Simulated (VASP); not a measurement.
# LaGa3Cu (I4mm) in VASP: single point with r2SCAN

Aim: the single point of LaGa3Cu with r2SCAN.

All numbers are computed with VASP 6.6.1; they aren't measurements. Logs are shortened: lines on timing, memory, paths and dates and some standing lists are left out, and cuts for length are marked.

### Step 1. The cell of the first run

The structure is tetragonal, space group I4mm (No. 107). The conventional cell has a = 4.366 Å, b = 4.366 Å, c = 10.615 Å, α = 90.00°, β = 90.00°, γ = 90.00°. Within 4.4 Å of La (site symmetry 4mm) lie 13 Ga at 3.25 to 4.28 Å and 5 Cu at 3.41 to 3.87 Å and 4 La at 4.37 Å. Within 3.5 Å of Ga (site symmetry 2mm) lie 2 Cu at 2.49 Å and 6 Ga at 2.73 to 3.09 Å and 4 La at 3.43 to 3.44 Å. Ga (site symmetry 4mm) has 1 Cu at 2.47 Å and 4 Ga at 2.73 Å and 4 La at 3.25 Å within 3.3 Å. Within 3.5 Å of Cu (site symmetry 4mm) lie 5 Ga at 2.47 to 2.49 Å and 4 La at 3.41 Å.

### Step 2. Single point, r2SCAN

File POSCAR:

```
LaGa3Cu
1.0
   -2.1830065000      2.1830065000      5.3075124100
    2.1830065000     -2.1830065000      5.3075124100
    2.1830065000      2.1830065000     -5.3075124100
La Ga Cu
1 3 1
Direct
    0.1417668485      0.1417668485      0.0000000000
    0.8923217260      0.3923217260      0.5000000000
    0.3923217260      0.8923217260      0.5000000000
    0.7385126582      0.7385126582      0.0000000000
    0.5059770413      0.5059770413      0.0000000000
```

File INCAR.step1:

```
ALGO = Normal
EDIFF = 1E-4
ENCUT = 520
GGA = PE
ISMEAR = -1
LASPH = T
LCHARG = F
LREAL = F
LWAVE = T
NBANDS = 38
NELM = 80
PREC = Accurate
SIGMA = 0.1
```

File INCAR.step2:

```
ALGO = Normal
EDIFF = 1E-6
ENCUT = 520
ISIF = 2
ISMEAR = -1
ISTART = 1
LASPH = T
LCHARG = F
LMIXTAU = T
LREAL = F
LWAVE = F
METAGGA = R2SCAN
NBANDS = 38
NELM = 80
PREC = Accurate
SIGMA = 0.1
```

File KPOINTS:

```
k-points
0
Gamma
  11 11 11
```

Potentials or basis: VASP PAW PBE potentials, release 64 (La, Ga_d, Cu).

Started as:

```
$ cat potpaw_PBE.64/La/POTCAR potpaw_PBE.64/Ga_d/POTCAR potpaw_PBE.64/Cu/POTCAR > POTCAR
$ cp INCAR.step1 INCAR
$ mpirun -np 1 vasp_std > vasp.out
$ cp INCAR.step2 INCAR
$ mpirun -np 1 vasp_std > vasp.out
```

OUTCAR:

```text
EDIFF = 1E-6
   ENCUT = 520
   ISIF = 2
   ISMEAR = -1
   ISTART = 1
   LASPH = T
   LREAL = F
   METAGGA = R2SCAN
   NELM = 80
   PREC = Accurate

 ion  position               nearest neighbor table
   1  0.142  0.142  0.000-   4 3.25   4 3.25   4 3.25   4 3.25
   2  0.892  0.392  0.500-   5 2.49   5 2.49   4 2.73   4 2.73
   3  0.392  0.892  0.500-   5 2.49   5 2.49   4 2.73   4 2.73
   4  0.739  0.739  0.000-   5 2.47   2 2.73   3 2.73   2 2.73   3 2.73   1 3.25   1 3.25   1 3.25
                             1 3.25
   5  0.506  0.506  0.000-   4 2.47   3 2.49   2 2.49   3 2.49   2 2.49

  LATTYP: Found a body centered tetragonal cell.
 ALAT       =     4.3660130000
 C/A-ratio  =     2.4312856650

  Lattice vectors:

 A1 = (  -2.1830065000,   2.1830065000,   5.3075124100)
 A2 = (   2.1830065000,  -2.1830065000,   5.3075124100)
 A3 = (   2.1830065000,   2.1830065000,  -5.3075124100)

Analysis of symmetry for initial positions (statically):
=====================================================================
 Subroutine PRICEL returns:
 Original cell was already a primitive cell.

 Routine SETGRP: Setting up the symmetry group for a
 body centered tetragonal supercell.

 Subroutine GETGRP returns: Found  8 space group operations
 (whereof  8 operations were pure point group operations)
 out of a pool of 16 trial point group operations.

The static configuration has the point symmetry C_4v.

Analysis of symmetry for dynamics (positions and initial velocities):
=====================================================================
 Subroutine PRICEL returns:
 Original cell was already a primitive cell.

 Routine SETGRP: Setting up the symmetry group for a
 body centered tetragonal supercell.

 Subroutine GETGRP returns: Found  8 space group operations
 (whereof  8 operations were pure point group operations)
 out of a pool of 16 trial point group operations.

The dynamic configuration has the point symmetry C_4v.

 Subroutine INISYM returns: Found  8 space group operations
 (whereof  8 operations are pure point group operations),
 and found     1 'primitive' translations

----------------------------------------------------------------------------------------

                                     Primitive cell

  volume of cell :     101.1722

[... 92 lines left out ...]
   ENCUT  =  520.0 eV  38.22 Ry    6.18 a.u.  11.42 11.42 11.42*2*pi/ulx,y,z
   NELM   =     80;   NELMIN=  2; NELMDL=  0     # of ELM steps
   EDIFF  = 0.1E-05   stopping-criterion for ELM
   LREAL  =      F    real-space projection
   EDIFFG = 0.1E-04   stopping-criterion for IOM
   NSW    =      0    number of steps for IOM
   IBRION =     -1    ionic relax: 0-MD 1-quasi-New 2-CG
   NFREE  =      0    steps in history (QN), initial steepest desc. (CG)
   ISIF   =      2    stress and relaxation
   ISYM   =      2    0-nonsym 1-usesym 2-fastsym
   POTIM  = 0.5000    time-step for ionic-motion
   TEBEG  =    0.0;   TEEND  =   0.0 temperature during run
   PSTRESS=    0.0 pullay stress
   NELECT =      61.0000    total number of electrons
   NUPDOWN=      -1.0000    fix difference up-down
   EMIN   =  10.00;   EMAX   =-10.00  energy-range for DOS
   EFERMI =   0.00;   METHOD = LEGACY
   ISMEAR =    -1;   SIGMA  =   0.10  broadening in eV -4-tet -1-fermi 0-gaus
   EFERMI_NEDOS =   21; number of points for ismear=-14 and -15
   IALGO  =     38    algorithm
   IMIX   =      4    mixing-type and parameters
     AMIX     =   0.40;   BMIX     =  1.00
     AMIX_MAG =   1.60;   BMIX_MAG =  1.00
  volume/ion in A,a.u.               =      20.23       136.55
  Fermi-wavevector in a.u.,A,eV,Ry     =   1.383028  2.613545 26.024781  1.912767
  Thomas-Fermi vector in A             =   2.507665
   LORBIT       =      0    0 simple, 1 ext, 2 COOP (PROOUT), +10 PAW based schemes
   METAGGA = R2SCAN    functional components
   LHFCALC =     F    Hartree Fock is set to
   AEXX    =    0.0000 exact exchange contribution
   IVDW    =     0    specifies the selected vdW correction
   LEPSILON=     F    determine dielectric tensor
   LRPA    =     F    only Hartree local field effects (RPA)
 non-spin polarized calculation
  energy-cutoff  :      520.00
  volume of cell :      101.17
 maximum number of plane-waves:      2746
 NGX is ok and might be reduce to    48
   NGX = 23   NGY = 23   NGZ = 23

 number of electron      61.0000003 magnetization

 Free energy of the ion-electron system (eV)
  ---------------------------------------------------
  ext. energy  EPLUGINS =         0.00000000
  ---------------------------------------------------
  free energy    TOTEN  =       -77.89468701 eV

  energy without entropy =      -77.84106845  energy(sigma->0) =      -77.86787773

 E-fermi :   6.7849     XC(G=0): -11.8129

 val. band max:        6.7762996451   @ k =  -0.0909   0.0909   0.0000
 cond. band min:       6.7862953611   @ k =   0.4545  -0.0000   0.0000
 fundamental gap:      0.0099957159
 Fermi energy:         6.7849274799

 k-point     1 :       0.0000    0.0000    0.0000
  band No.  band energies     occupation
      1     -27.2262      2.00000
      2     -10.6200      2.00000
      3     -10.4271      2.00000
      4     -10.4271      2.00000
      5      -8.5447      2.00000
      6      -8.5129      2.00000
[... 973 lines left out ...]
     37       9.0871      0.00000
     38       9.2405      0.00000

 [... further k-points ...]

------------------------ aborting loop because EDIFF is reached ----------------------------------------

  FORCE on cell =-STRESS in cart. coord.  units (eV):
  Direction    XX          YY          ZZ          XY          YZ          ZX
  --------------------------------------------------------------------------------------
  -------------------------------------------------------------------------------------
  Total       -2.6720937     -2.6720937     -2.9160530      0.0000000      0.0000000      0.0000000
  in kB      -42.3156673    -42.3156673    -46.1790436      0.0000000      0.0000000      0.0000000
  external PRESSURE =     -43.6034594 kB  Pullay stress =       0.0000000 kB

 VOLUME and BASIS-vectors are now :
 -----------------------------------------------------------------------------
  energy-cutoff  :      520.00
  volume of cell :      101.17
      direct lattice vectors                 reciprocal lattice vectors
    -2.183006500  2.183006500  5.307512410     0.000000000  0.229041920  0.094206092
     2.183006500 -2.183006500  5.307512410     0.229041920  0.000000000  0.094206092
     2.183006500  2.183006500 -5.307512410     0.229041920  0.229041920  0.000000000

 POSITION                                       TOTAL-FORCE (eV/Angst)
 -----------------------------------------------------------------------------------
      0.00000      0.00000      1.50486        -0.000000     -0.000000     -0.003687
      0.00000      2.18301      4.16450        -0.000000      0.000000     -0.001743
      2.18301      0.00000      4.16450         0.000000     -0.000000     -0.001743
      0.00000      0.00000      7.83933        -0.000000     -0.000000     -0.004320
      0.00000      0.00000      5.37096         0.000000      0.000000      0.011492
 -----------------------------------------------------------------------------------
    total drift:                               -0.000106     -0.000106      0.013065

  FREE ENERGIE OF THE ION-ELECTRON SYSTEM (eV)
  ---------------------------------------------------
  free  energy   TOTEN  =       -77.8946870063 eV

  energy  without entropy=      -77.8410684454  energy(sigma->0) =      -77.86787773
```

OUTCAR.step1:

```text
EDIFF = 1E-4
   ENCUT = 520
   GGA = PE
   ISMEAR = -1
   LASPH = T
[... 1217 lines left out ...]
      0.00000      2.18301      4.16450        -0.000000     -0.000000     -0.008698
      2.18301      0.00000      4.16450         0.000000      0.000000     -0.008698
      0.00000      0.00000      7.83933        -0.000000     -0.000000     -0.064027
      0.00000      0.00000      5.37096         0.000000      0.000000      0.095304
 -----------------------------------------------------------------------------------
    total drift:                                0.000002      0.000002      0.000167

  FREE ENERGIE OF THE ION-ELECTRON SYSTEM (eV)
  ---------------------------------------------------
  free  energy   TOTEN  =       -20.1023310659 eV

  energy  without entropy=      -20.0437698600  energy(sigma->0) =      -20.07305046
```

OSZICAR.step1:

```text
N       E                     dE             d eps       ncg     rms          rms(c)
DAV:   1     0.513373737643E+03    0.51337E+03   -0.26582E+04  9712   0.286E+03
DAV:   2     0.806864814701E+02   -0.43269E+03   -0.40144E+03 10560   0.538E+02
DAV:   3    -0.129686597877E+02   -0.93655E+02   -0.89190E+02 10928   0.224E+02
DAV:   4    -0.219589986881E+02   -0.89903E+01   -0.87029E+01 16156   0.610E+01
DAV:   5    -0.225253485128E+02   -0.56635E+00   -0.56419E+00 17378   0.136E+01    0.173E+01
DAV:   6    -0.267092436219E+02   -0.41839E+01   -0.17338E+02 13324   0.159E+02    0.152E+01
DAV:   7    -0.207990250143E+02    0.59102E+01   -0.37013E+01 12852   0.708E+01    0.573E+00
DAV:   8    -0.203242973987E+02    0.47473E+00   -0.43762E+00 16068   0.201E+01    0.332E+00
DAV:   9    -0.202100453273E+02    0.11425E+00   -0.48011E+00 16024   0.256E+01    0.288E+00
DAV:  10    -0.201253904252E+02    0.84655E-01   -0.86873E-01 16126   0.101E+01    0.125E+00
DAV:  11    -0.201029901158E+02    0.22400E-01   -0.14151E-01 15296   0.379E+00    0.351E-01
DAV:  12    -0.201023576009E+02    0.63251E-03   -0.20443E-02 14646   0.172E+00    0.828E-02
DAV:  13    -0.201023383793E+02    0.19222E-04   -0.19404E-03 15072   0.689E-01    0.321E-02
DAV:  14    -0.201023310659E+02    0.73134E-05   -0.36482E-04 10732   0.211E-01
   1 F= -.20102331E+02 E0= -.20073050E+02  d E =-.585612E-01
```

Wall time 2.2 h (1 thread of Intel Xeon 8259CL, shared host); peak memory 0.75 GiB.

Results:

| Property | Result |
| --- | --- |
| Free energy | -77.8947 eV |
| Pressure | -4.4 GPa |
| Largest force | 0.011 eV/Å |
| Band gap on the k mesh | zero (an odd number of electrons rules out a gap without spin polarisation) |

Forces in eV/Å, atoms in the order of the input:
```
La   0.000  0.000 -0.004
Ga   0.000  0.000 -0.002
Ga   0.000  0.000 -0.002
Ga   0.000  0.000 -0.004
Cu   0.000  0.000  0.011
```

Caveat: the cell stands under tension; the PAW data sets were made with another functional, which shifts forces and pressure a little; spin-orbit coupling is left out, which moves the levels of the heavy elements.
